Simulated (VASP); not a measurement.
# BePd (Pm-3m) in VASP: notebook, part 2 of 2

VASP 6.6.1. Earlier steps stand in the parts before.

## (3) Relaxation of the atoms, r2SCAN

This run uses another cell than the first one, of 11.14 Å³/atom.

Contents of POSCAR:

```
BePd
1.0
    2.8138924700      0.0000000000      0.0000000000
    0.0000000000      2.8138924700      0.0000000000
    0.0000000000      0.0000000000      2.8138924700
Be Pd
1 1
Direct
    0.0000000000      0.0000000000      0.0000000000
    0.5000000000      0.5000000000      0.5000000000
```

Contents of INCAR.step1:

```
ALGO = Normal ; EDIFF = 1E-4
ENCUT = 520 ; GGA = PE
ISMEAR = -1 ; LASPH = T
LCHARG = F ; LREAL = F
LWAVE = T ; NELM = 60
PREC = Accurate ; SIGMA = 0.1
```

Contents of INCAR.step2:

```
ALGO = Normal ; EDIFF = 1E-6
EDIFFG = -0.01 ; ENCUT = 520
IBRION = 2 ; ISIF = 2
ISMEAR = -1 ; ISTART = 1
LASPH = T ; LCHARG = F
LMIXTAU = T ; LREAL = F
LWAVE = F ; METAGGA = R2SCAN
NELM = 60 ; NSW = 50
PREC = Accurate ; SIGMA = 0.1
```

Contents of KPOINTS:

```
k-points
0
Gamma
  12 12 12
```

Potentials or basis: VASP PAW PBE potentials, release 64 (Be, Pd).

Started as:

```sh
$ cat potpaw_PBE.64/Be/POTCAR potpaw_PBE.64/Pd/POTCAR > POTCAR
$ cp INCAR.step1 INCAR
$ mpirun -np 1 vasp_std > vasp.out
$ cp INCAR.step2 INCAR
$ mpirun -np 1 vasp_std > vasp.out
```

OUTCAR:

```text
EDIFF = 1E-6
   EDIFFG = -0.01
   ENCUT = 520
   IBRION = 2
   ISIF = 2
   ISMEAR = -1
   ISTART = 1
   LASPH = T
   LREAL = F
   METAGGA = R2SCAN
   NELM = 60
   NSW = 50
   PREC = Accurate

 ion  position               nearest neighbor table
   1  0.000  0.000  0.000-   2 2.44   2 2.44   2 2.44   2 2.44   2 2.44   2 2.44   2 2.44   2 2.44

   2  0.500  0.500  0.500-   1 2.44   1 2.44   1 2.44   1 2.44   1 2.44   1 2.44   1 2.44   1 2.44

  LATTYP: Found a simple cubic cell.
 ALAT       =     2.8138924700

  Lattice vectors:

[... 494 lines left out ...]
      8      16.0997      0.00000
      9      18.1810      0.00000
     10      19.8112      0.00000

 [... further k-points ...]
[... 5 lines left out ...]
  --------------------------------------------------------------------------------------
  -------------------------------------------------------------------------------------
  Total        0.0480270      0.0480270      0.0480270     -0.0000000     -0.0000000      0.0000000
  in kB        3.4536150      3.4536150      3.4536150     -0.0000000     -0.0000000      0.0000000
  external PRESSURE =       3.4536150 kB  Pullay stress =       0.0000000 kB

 VOLUME and BASIS-vectors are now :
 -----------------------------------------------------------------------------
  energy-cutoff  :      520.00
  volume of cell :       22.28
      direct lattice vectors                 reciprocal lattice vectors
     2.813892470  0.000000000  0.000000000     0.355379607  0.000000000  0.000000000
     0.000000000  2.813892470  0.000000000     0.000000000  0.355379607  0.000000000
     0.000000000  0.000000000  2.813892470     0.000000000  0.000000000  0.355379607

 POSITION                                       TOTAL-FORCE (eV/Angst)
 -----------------------------------------------------------------------------------
      0.00000      0.00000      0.00000         0.000000      0.000000      0.000000
      1.40695      1.40695      1.40695         0.000000      0.000000      0.000000
 -----------------------------------------------------------------------------------
    total drift:                                0.000000     -0.000000     -0.000000

  FREE ENERGIE OF THE ION-ELECTRON SYSTEM (eV)
  ---------------------------------------------------
  free  energy   TOTEN  =       -28.4699752602 eV

  energy  without entropy=      -28.4452489232  energy(sigma->0) =      -28.45761209

 reached required accuracy - stopping structural energy minimisation
```

OSZICAR.step1:

```text
N       E                     dE             d eps       ncg     rms          rms(c)
DAV:   1     0.459383307075E+02    0.45938E+02   -0.65760E+03  1704   0.114E+03
DAV:   2    -0.102238300574E+02   -0.56162E+02   -0.53529E+02  1764   0.211E+02
DAV:   3    -0.110598811530E+02   -0.83605E+00   -0.83336E+00  2054   0.290E+01
DAV:   4    -0.110645856975E+02   -0.47045E-02   -0.47039E-02  1822   0.225E+00
DAV:   5    -0.110646749116E+02   -0.89214E-04   -0.89214E-04  1988   0.331E-01    0.988E+00
DAV:   6    -0.102712648676E+02    0.79341E+00   -0.83282E+00  1698   0.257E+01    0.332E+00
DAV:   7    -0.101671752870E+02    0.10409E+00   -0.61600E-01  1690   0.785E+00    0.182E+00
DAV:   8    -0.101521140747E+02    0.15061E-01   -0.49335E-03  1834   0.657E-01    0.470E-01
DAV:   9    -0.101509623592E+02    0.11517E-02   -0.11885E-03  1826   0.261E-01    0.260E-02
DAV:  10    -0.101509740909E+02   -0.11732E-04   -0.24092E-05   882   0.533E-02
   1 F= -.10150974E+02 E0= -.10138101E+02  d E =-.257458E-01
```

Run time: 42 s. Hardware: 1 thread of Intel Xeon 8259CL, shared host; peak memory 0.16 GiB.

What came out:

```yaml
Free_energy: -28.4700 eV
Pressure_after_relaxing: 0.3 GPa
Band_gap_on_the_k_mesh: zero (bands 6 and 7 overlap by 6.50 eV)
```

Final structure:
```xyz
2
Lattice="2.8139 0.0000 0.0000 0.0000 2.8139 0.0000 0.0000 0.0000 2.8139" Properties=species:S:1:pos:R:3 pbc="T T T"
Be    0.0000    0.0000    0.0000
Pd    1.4069    1.4069    1.4069
```

Caveat: the relaxation stopped at its first step, so nothing moved; the PAW data sets were made with another functional, which shifts forces and pressure a little.

## (4) Relaxation of the atoms, r2SCAN

This run uses another cell than the first one, of 11.36 Å³/atom.

Contents of POSCAR:

```
BePd
1.0
    2.8325280700      0.0000000000      0.0000000000
    0.0000000000      2.8325280700      0.0000000000
    0.0000000000      0.0000000000      2.8325280700
Be Pd
1 1
Direct
    0.0000000000      0.0000000000      0.0000000000
    0.5000000000      0.5000000000      0.5000000000
```

Contents of INCAR.step1:

```
PREC = Accurate
ENCUT = 520
ISMEAR = -1
SIGMA = 0.1
LREAL = False
LASPH = True
NELM = 80
GGA = PE
ALGO = Normal
EDIFF = 1E-4
LWAVE = True
LCHARG = False
```

Contents of INCAR.step2:

```
PREC = Accurate
ENCUT = 520
EDIFF = 1E-7
ISMEAR = -1
SIGMA = 0.1
LREAL = False
LASPH = True
NELM = 80
ALGO = Normal
ISIF = 2
LWAVE = False
LCHARG = False
METAGGA = R2SCAN
LMIXTAU = True
IBRION = 2
NSW = 50
EDIFFG = -0.01
ISTART = 1
```

Contents of KPOINTS:

```
regular mesh
0
Gamma
  12 12 12
```

Potentials or basis: VASP PAW PBE potentials, release 64 (Be, Pd).

Started as:

```sh
$ cat potpaw_PBE.64/Be/POTCAR potpaw_PBE.64/Pd/POTCAR > POTCAR
$ cp INCAR.step1 INCAR
$ mpirun -np 1 vasp_std > vasp.out
$ cp INCAR.step2 INCAR
$ mpirun -np 1 vasp_std > vasp.out
```

OUTCAR:

```text
PREC = Accurate
   ENCUT = 520
   EDIFF = 1E-7
   ISMEAR = -1
   LREAL = False
   LASPH = True
   NELM = 80
   ISIF = 2
   METAGGA = R2SCAN
   IBRION = 2
   NSW = 50
   EDIFFG = -0.01
   ISTART = 1

 ion  position               nearest neighbor table
   1  0.000  0.000  0.000-   2 2.45   2 2.45   2 2.45   2 2.45   2 2.45   2 2.45   2 2.45   2 2.45

   2  0.500  0.500  0.500-   1 2.45   1 2.45   1 2.45   1 2.45   1 2.45   1 2.45   1 2.45   1 2.45

  LATTYP: Found a simple cubic cell.
 ALAT       =     2.8325280700

  Lattice vectors:

 A1 = (   2.8325280700,   0.0000000000,   0.0000000000)
 A2 = (   0.0000000000,   2.8325280700,   0.0000000000)
 A3 = (   0.0000000000,   0.0000000000,   2.8325280700)

Analysis of symmetry for initial positions (statically):
=====================================================================
 Subroutine PRICEL returns:
 Original cell was already a primitive cell.

 Routine SETGRP: Setting up the symmetry group for a
 simple cubic supercell.

 Subroutine GETGRP returns: Found 48 space group operations
 (whereof 48 operations were pure point group operations)
 out of a pool of 48 trial point group operations.

[... 167 lines left out ...]
 fundamental gap:      0.0315381649
 Fermi energy:         9.5280018552

 k-point     1 :       0.0000    0.0000    0.0000
  band No.  band energies     occupation
      1      -0.5635      2.00000
      2       3.8523      2.00000
      3       3.8523      2.00000
      4       7.0997      2.00000
      5       7.0997      2.00000
      6       7.0997      2.00000
      7      15.3771      0.00000
      8      15.3771      0.00000
      9      15.3771      0.00000
     10      24.1322      0.00000
[... 287 lines left out ...]
 k-point    24 :       0.4167    0.3333    0.0000
  band No.  band energies     occupation
      1       2.7717      2.00000
      2       4.0570      2.00000
      3       5.8933      2.00000
      4       6.0045      2.00000
      5       6.3223      2.00000
      6       6.7546      2.00000
      7       9.7271      0.24036
      8      15.6760      0.00000
      9      17.7635      0.00000
     10      19.4317      0.00000

 [... further k-points ...]
[... 5 lines left out ...]
  --------------------------------------------------------------------------------------
  -------------------------------------------------------------------------------------
  Total       -0.4561541     -0.4561541     -0.4561541     -0.0000000      0.0000000     -0.0000000
  in kB      -32.1587781    -32.1587781    -32.1587781     -0.0000000      0.0000000     -0.0000000
  external PRESSURE =     -32.1587781 kB  Pullay stress =       0.0000000 kB

 VOLUME and BASIS-vectors are now :
 -----------------------------------------------------------------------------
  energy-cutoff  :      520.00
  volume of cell :       22.73
      direct lattice vectors                 reciprocal lattice vectors
     2.832528070  0.000000000  0.000000000     0.353041515  0.000000000  0.000000000
     0.000000000  2.832528070  0.000000000     0.000000000  0.353041515  0.000000000
     0.000000000  0.000000000  2.832528070     0.000000000  0.000000000  0.353041515

 POSITION                                       TOTAL-FORCE (eV/Angst)
 -----------------------------------------------------------------------------------
      0.00000      0.00000      0.00000         0.000000      0.000000      0.000000
      1.41626      1.41626      1.41626         0.000000      0.000000      0.000000
 -----------------------------------------------------------------------------------
    total drift:                                0.000000     -0.000000     -0.000000

  FREE ENERGIE OF THE ION-ELECTRON SYSTEM (eV)
  ---------------------------------------------------
  free  energy   TOTEN  =       -28.4659966284 eV

  energy  without entropy=      -28.4409922920  energy(sigma->0) =      -28.45349446

 reached required accuracy - stopping structural energy minimisation
```

It took 44 s on 1 thread of Intel Xeon 8259CL, shared host; peak memory 0.16 GiB.

What came out:

| Item | Value |
| --- | --- |
| Free energy | -28.4660 eV |
| Pressure after relaxing | -3.2 GPa |
| Band gap on the k mesh | zero (bands 6 and 7 overlap by 6.40 eV) |

Final structure:
```yaml
crystal:
  lattice:
    - [2.83253, 0.00000, 0.00000]
    - [0.00000, 2.83253, 0.00000]
    - [0.00000, 0.00000, 2.83253]
  atoms:
    - { symbol: Be, position: [0.00000, 0.00000, 0.00000] }
    - { symbol: Pd, position: [0.50000, 0.50000, 0.50000] }
```

Levels at points of the mesh, in eV from the Fermi level:
| k point | band 4 | band 5 | band 6 | band 7 | band 8 | band 9 |
| --- | --- | --- | --- | --- | --- | --- |
| (0.00, 0.00, 0.00) | -2.43 | -2.43 | -2.43 | 5.85 | 5.85 | 5.85 |
| (0.50, 0.00, 0.00) | -3.97 | -3.97 | -2.28 | -0.03 | 10.93 | 10.93 |
| (0.50, 0.50, 0.00) | -3.45 | -1.88 | -1.88 | -1.35 | 5.67 | 6.14 |
| (0.50, 0.50, 0.50) | -1.28 | -1.28 | 5.05 | 5.88 | 5.88 | 5.88 |

Caveat: the relaxation stopped at its first step, so nothing moved; the PAW data sets were made with another functional, which shifts forces and pressure a little.

## (5) Summary

```tsv
cell	gap on the mesh (eV)	pressure (GPa)
atoms relaxed from a = 2.795 Å, 2 atoms	none	4.3
atoms relaxed from a = 2.814 Å, 2 atoms	none	0.3
atoms relaxed from a = 2.833 Å, 2 atoms	none	-3.2
```

Alike in all rows: task relaxation of the atoms; level r2SCAN; potentials or basis VASP PAW PBE potentials, release 64 (Be, Pd); no spin polarisation; k mesh 12 × 12 × 12; cutoff (eV) 520; smearing fermi-dirac 0.1 eV.

Caveats: the relaxation stopped at its first step, so nothing moved; the PAW data sets were made with another functional, which shifts forces and pressure a little.

Total energies depend on the potentials used, so only differences within one code and one set of settings carry meaning.

The gap in the log of VASP goes by the Fermi energy; the results here count the filled bands.